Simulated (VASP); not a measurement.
## ZrC: the relaxed cell at several levels

Aim: relax ZrC at several levels and hold each cell against experiment. The levels: LDA, PBEsol, PBE, r2SCAN, PBE + D3(BJ), r2SCAN + rVV10, PBE + TS and optB86b-vdW. LASPH is on for some levels and off for others; the table marks which. The start is a cell from a database of measured crystal structures.

Program: VASP 6.6.1. Level of theory: LDA; plane waves and PAW (Zr_sv, C), in the first sound run; inputs show where later runs differ. Results are calculated unless marked as measured.

The database entry behind the starting cell differs from later determinations by our own check (0.1 to 0.3 % short, probably kX units), so it need not match the best structure at ambient conditions.

### Step 1. Set-up

Before any relaxation, the start is as follows. The structure is cubic, space group Fm-3m (No. 225). The conventional cell has a = 4.683 Å, b = 4.683 Å, c = 4.683 Å, α = 90.00°, β = 90.00°, γ = 90.00°. Zr has 6 C at 2.34 Å nearest. C has 6 Zr at 2.34 Å nearest. Farther neighbours are not listed.

### Step 2. Relaxation with LDA

Properties are meant for the cell that this level of theory prefers, so cell and atoms are relaxed first (ISIF = 3) until forces and stress are small; EDIFFG sets the threshold. LDA, the lowest rung, knows the local density alone.

INCAR

```
SYSTEM = ZrC
PREC = Accurate
ENCUT = 560
EDIFF = 1E-06
NELM = 100
ISMEAR = -1
SIGMA = 0.05
LREAL = .FALSE.
ALGO = Normal
GGA = CA
NBANDS = 14
LORBIT = 11
LWAVE = .FALSE.
LCHARG = .FALSE.
KPAR = 2
IBRION = 2
NSW = 60
ISIF = 3
EDIFFG = -0.01
```

POSCAR

```
ZrC
1.0
    0.0000000000      2.3414000000      2.3414000000
    2.3414000000      0.0000000000      2.3414000000
    2.3414000000      2.3414000000      0.0000000000
Zr C
1 1
Direct
    0.0000000000      0.0000000000      0.0000000000
    0.5000000000      0.5000000000      0.5000000000
```

KPOINTS

```
Automatic mesh
0
Gamma
8 8 8
0 0 0
```

PAW data sets: Zr_sv and C (PBE family, release 64).

Command:

```console
$ mpirun -np 2 vasp_std
```

Numbers of over 12 decimals in the logs are rounded to 6 here.

Log:

```text
[banner, memory and clock lines left out]
running    2 mpi-ranks, on    1 nodes
 distrk:  each k-point on    1 cores,    2 groups
 distr:  one band on    1 cores,    1 groups

 POSCAR found type information on POSCAR ZrC
 POSCAR found :  2 types and       2 ions
|                                                                             |
|               ----> ADVICE to this user running VASP <----                  |
|                                                                             |
|     You enforced a specific xc type in the INCAR file but a different       |
|     [... a line on the potential file left out ...]
|     I HOPE YOU KNOW WHAT YOU ARE DOING!                                     |
|                                                                             |

 LDA part: xc-table for (Slater(with rela. corr.)+CA(PZ))
 , standard interpolation
 POSCAR, INCAR and KPOINTS ok, starting setup
 FFT: planning ... GRIDC
 FFT: planning ... GRID_SOFT
 FFT: planning ... GRID
 WAVECAR not read
 entering main loop
       N       E                     dE             d eps       ncg     rms          rms(c)
DAV:   1     0.104474735692E+03    0.10447E+03   -0.90528E+03   820   0.121E+03
DAV:   2    -0.198742127792E+02   -0.12435E+03   -0.11637E+03  1028   0.308E+02
DAV:   3    -0.246279409011E+02   -0.47537E+01   -0.47091E+01  1152   0.528E+01
DAV:   4    -0.247349599774E+02   -0.10702E+00   -0.10697E+00  1048   0.747E+00
DAV:   5    -0.247363839572E+02   -0.14240E-02   -0.14237E-02  1124   0.749E-01    0.216E+01
DAV:   6    -0.215111538480E+02    0.32252E+01   -0.78288E+00   946   0.242E+01    0.808E+00
DAV:   7    -0.213514809441E+02    0.15967E+00   -0.51787E-01   930   0.629E+00    0.686E+00
DAV:   8    -0.213489915660E+02    0.24894E-02   -0.32649E-01   944   0.427E+00    0.454E+00
DAV:   9    -0.213199130477E+02    0.29079E-01   -0.82197E-02   890   0.197E+00    0.403E-01
DAV:  10    -0.213202167839E+02   -0.30374E-03   -0.21403E-03  1090   0.492E-01    0.418E-01
DAV:  11    -0.213200038206E+02    0.21296E-03   -0.78534E-04   914   0.229E-01    0.466E-02
DAV:  13    -0.213199996336E+02    0.48191E-06   -0.14993E-06   850   0.887E-03
   1 F= -.21320000E+02 E0= -.21318561E+02  d E =-.213200E+02
 curvature:   0.00 expect dE= 0.000E+00 dE for cont linesearch  0.000E+00
 trial: gam= 0.00000 g(F)=  0.566E-61 g(S)=  0.518E-01 ort = 0.000E+00 (trialstep = 0.100E+01)
 search vector abs. value=  0.518E-01
 bond charge predicted
       N       E                     dE             d eps       ncg     rms          rms(c)
DAV:   1    -0.216788431962E+02   -0.35884E+00   -0.12324E+01   920   0.361E+01    0.870E+00
DAV:   2    -0.213427586397E+02    0.33608E+00   -0.69825E-01   902   0.965E+00    0.239E+00
DAV:   3    -0.212833841016E+02    0.59375E-01   -0.35820E-01  1200   0.447E+00    0.922E-01
DAV:   4    -0.212914179695E+02   -0.80339E-02   -0.85852E-03  1198   0.683E-01    0.661E-01
DAV:   5    -0.212987555402E+02   -0.73376E-02   -0.12283E-02  1296   0.583E-01    0.925E-02
DAV:   6    -0.212988923068E+02   -0.13677E-03   -0.45069E-04  1228   0.194E-01    0.622E-02
DAV:   7    -0.212988953043E+02   -0.29975E-05   -0.73238E-05   944   0.106E-01    0.218E-02
DAV:   8    -0.212988935333E+02    0.17710E-05   -0.50588E-06   878   0.270E-02    0.232E-03
DAV:   9    -0.212988934553E+02    0.77992E-07   -0.10759E-07   508   0.332E-03
   2 F= -.21298893E+02 E0= -.21297501E+02  d E =0.211062E-01
 trial-energy change:    0.021106  1 .order    0.022316   -0.051816    0.096448
 step:   0.3608(harm=  0.3495)  dis= 0.00000  next Energy=   -21.329403 (dE=-0.940E-02)
 bond charge predicted
       N       E                     dE             d eps       ncg     rms          rms(c)
DAV:   1    -0.214764958974E+02   -0.17760E+00   -0.49326E+00   884   0.233E+01    0.539E+00
DAV:   2    -0.213504884754E+02    0.12601E+00   -0.34902E-01   962   0.672E+00    0.154E+00
DAV:   3    -0.213235131123E+02    0.26975E-01   -0.12232E-01  1198   0.261E+00    0.416E-01
DAV:   4    -0.213263944664E+02   -0.28814E-02   -0.54241E-03  1334   0.542E-01    0.427E-01
DAV:   5    -0.213288050291E+02   -0.24106E-02   -0.12534E-03  1336   0.230E-01    0.127E-01
DAV:   6    -0.213295486758E+02   -0.74365E-03   -0.14703E-03  1290   0.233E-01    0.344E-02
DAV:   7    -0.213295601043E+02   -0.11428E-04   -0.19439E-05   866   0.463E-02    0.694E-03
DAV:   8    -0.213295609869E+02   -0.88265E-06   -0.14496E-06   978   0.114E-02
   3 F= -.21329561E+02 E0= -.21328131E+02  d E =-.956135E-02
 curvature:  -0.17 expect dE=-0.124E-05 dE for cont linesearch -0.124E-05
 trial: gam=-0.01157 g(F)=  0.742E-61 g(S)=  0.711E-05 ort = 0.607E-03 (trialstep = 0.872E+00)
 search vector abs. value=  0.107E-08
 reached required accuracy - stopping structural energy minimisation
```

It took 19 s on 2 MPI ranks of AMD EPYC 7R43, shared host; peak memory 0.23 GiB; 38 s of CPU time.

The logs omit lines about the potential files and the build; timing stands in the text.

OUTCAR, selected parts (step 2):

```text
ion  position               nearest neighbor table
   1  0.000  0.000  0.000-   2 2.34   2 2.34   2 2.34   2 2.34   2 2.34   2 2.34
   2  0.500  0.500  0.500-   1 2.34   1 2.34   1 2.34   1 2.34   1 2.34   1 2.34

  LATTYP: Found a face centered cubic cell.
 ALAT       =     4.6828000000

 Subroutine GETGRP returns: Found 48 space group operations
 (whereof 48 operations were pure point group operations)

The static configuration has the point symmetry O_h .

 Found     29 irreducible k-points:

   k-points           NKPTS =     29   k-points in BZ     NKDIM =     29   number of bands    NBANDS=     14

   dimension x,y,z NGX =    28 NGY =   28 NGZ =   28
   dimension x,y,z NGXF=    56 NGYF=   56 NGZF=   56

   ENCUT  =  560.0 eV  41.16 Ry    6.42 a.u.   6.39  6.39  6.39*2*pi/ulx,y,z

   NELECT =      16.0000    total number of electrons

 k-points in reciprocal lattice and weights: Automatic mesh
   0.00000000  0.00000000  0.00000000       0.002
   0.12500000  0.00000000  0.00000000       0.016
   0.25000000  0.00000000  0.00000000       0.016
   0.37500000  0.00000000  0.00000000       0.016
   0.50000000  0.00000000  0.00000000       0.008
   0.12500000  0.12500000  0.00000000       0.012
   0.25000000  0.12500000  0.00000000       0.047
   0.37500000  0.12500000  0.00000000       0.047
   0.50000000  0.12500000  0.00000000       0.047
[...]
-0.37500000  0.50000000  0.12500000       0.023
  -0.25000000  0.50000000  0.25000000       0.012

 average (electrostatic) potential at core
       1 -72.4380       2 -43.6871

 E-fermi :   9.6891

 k-point     1 :       0.0000    0.0000    0.0000
  band No.  band energies     occupation
      1     -37.9300      2.00000
      2     -15.7648      2.00000
      3     -15.7648      2.00000
      4     -15.7648      2.00000
      5      -1.5245      2.00000
      6      10.6890      0.00000
      7      10.6890      0.00000
      8      10.6890      0.00000
      9      10.7796      0.00000
     10      10.7796      0.00000
    ...

 k-point     2 :       0.1250    0.0000    0.0000
  band No.  band energies     occupation
    ...
      4     -15.7782      2.00000
      5      -1.1518      2.00000
      6       8.9432      2.00000
      7       9.3116      1.99895
      8       9.3116      1.99895
      9      11.3099      0.00000
     10      11.3099      0.00000
     11      11.8149      0.00000
     12      14.2379      0.00000
     13      14.2379      0.00000
    ...

 k-point     3 :       0.2500    0.0000    0.0000
  band No.  band energies     occupation
    ...
      4     -15.8102      2.00000
      5      -0.1803      2.00000
      6       6.9496      2.00000
      7       7.8923      2.00000
      8       7.8923      2.00000
      9      12.3247      0.00000
     10      12.3247      0.00000
     11      12.5819      0.00000
     12      16.7509      0.00000
     13      16.7509      0.00000
    ...

  Total       -0.0099089     -0.0099089     -0.0099089      0.0000000      0.0000000     -0.0000000
  in kB       -0.6322782     -0.6322782     -0.6322782      0.0000000      0.0000000     -0.0000000
  external PRESSURE =      -0.6322782 kB  Pullay stress =       0.0000000 kB

  energy-cutoff  :      560.00
  volume of cell :       25.11
      direct lattice vectors                 reciprocal lattice vectors
    -0.000000000  2.324158044  2.324158044    -0.215131669  0.215131669  0.215131669
     2.324158044  0.000000000  2.324158044     0.215131669 -0.215131669  0.215131669
     2.324158044  2.324158044  0.000000000     0.215131669  0.215131669 -0.215131669

 POSITION                                       TOTAL-FORCE (eV/Angst)
 -----------------------------------------------------------------------------------
     -0.00000      0.00000      0.00000        -0.000000     -0.000000      0.000000
      2.32416      2.32416      2.32416         0.000000      0.000000     -0.000000
 -----------------------------------------------------------------------------------
    total drift:                                0.000000      0.000000      0.000000

  FREE ENERGIE OF THE ION-ELECTRON SYSTEM (eV)
  ---------------------------------------------------
  free  energy   TOTEN  =       -21.3295609869 eV

  energy  without entropy=      -21.3267001388  energy(sigma->0) =      -21.32813056

 reached required accuracy - stopping structural energy minimisation

 total charge
# of ion       s       p       d       tot
------------------------------------------
    1        2.185   6.047   1.701   9.933
    2        0.872   1.490   0.000   2.362
--------------------------------------------------
tot          3.057   7.537   1.701  12.295

[... 3 further parts left out ...]
```

CONTCAR:

```
ZrC
   1.00000000000000
    -0.0000000000000000    2.3241580444687147    2.3241580444687147
     2.3241580444687147    0.0000000000000000    2.3241580444687147
     2.3241580444687147    2.3241580444687147    0.0000000000000000
  Zr              C
     1     1
Direct
     0.0000000000000000    0.0000000000000000    0.0000000000000000
     0.5000000000000000    0.5000000000000000    0.5000000000000000
```

The k-mesh is coarse for a metal. The PAW data sets were made with PBE, though LDA sets exist; this is a small mismatch. The run keeps the 48 symmetry operations of its start, so it cannot find a distortion of lower symmetry.

Relaxation path:

```csv
step,energy less that of the first step (eV),largest force (eV/Å),pressure (GPa),volume (Å³)
1,0.0000,0.0000,-5.28,25.67
2,0.0211,0.0000,10.46,24.13
3,-0.0096,0.0000,-0.06,25.11
```

```
conventional cell, symmetrised  before  after  change
                         a (Å)   4.683  4.648  -0.7 %
                         b (Å)   4.683  4.648  -0.7 %
                         c (Å)   4.683  4.648  -0.7 %
              volume (Å³/atom)   12.84  12.55  -2.2 %
```

The relaxed structure:

```xyz
2
Lattice="0.0000 2.3242 2.3242 2.3242 0.0000 2.3242 2.3242 2.3242 0.0000" Properties=species:S:1:pos:R:3 pbc="T T T"
Zr    0.0000    0.0000    0.0000
C     2.3242    2.3242    2.3242
```

This step gave:

* electrons: 16
* bands: 14
* irreducible k-points: 29
* symmetry operations: 48
* free energy (TOTEN): -21.33 eV
* energy at zero smearing: -21.33 eV
* Fermi energy: 9.689 eV
* pressure: -0.06323 GPa
* metallic, judged on the points sampled: yes
* SCF cycles over all ionic steps: 30

It ends with forces that vanish by symmetry and a pressure of -0.06 GPa. The volume lies -2.2 % from that of the database's start, part of which can be the thermal and zero-point expansion of its experiment. The conventional cell has a = 4.648 Å.

[end of part 1 of 3]

[Lines on the potential files, build, host, timing and source positions are cut from VASP's logs without a mark.]

[Logs are printed without paths, hosts, clocks, repeated set-up lines and the standing remarks that a program may print on its own settings, such as how far it seeks lower states.]

[Hosts, paths, dates, database ids (printed as entryN), source tags and the programs' standing remarks are cut or masked in the printed files.]

[A measured line is paired with the nearest computed mode of its activity, which favours agreement.]

[In band tables of VASP the shares of atoms and orbitals are scaled to a sum of 1 inside the atoms' spheres.]
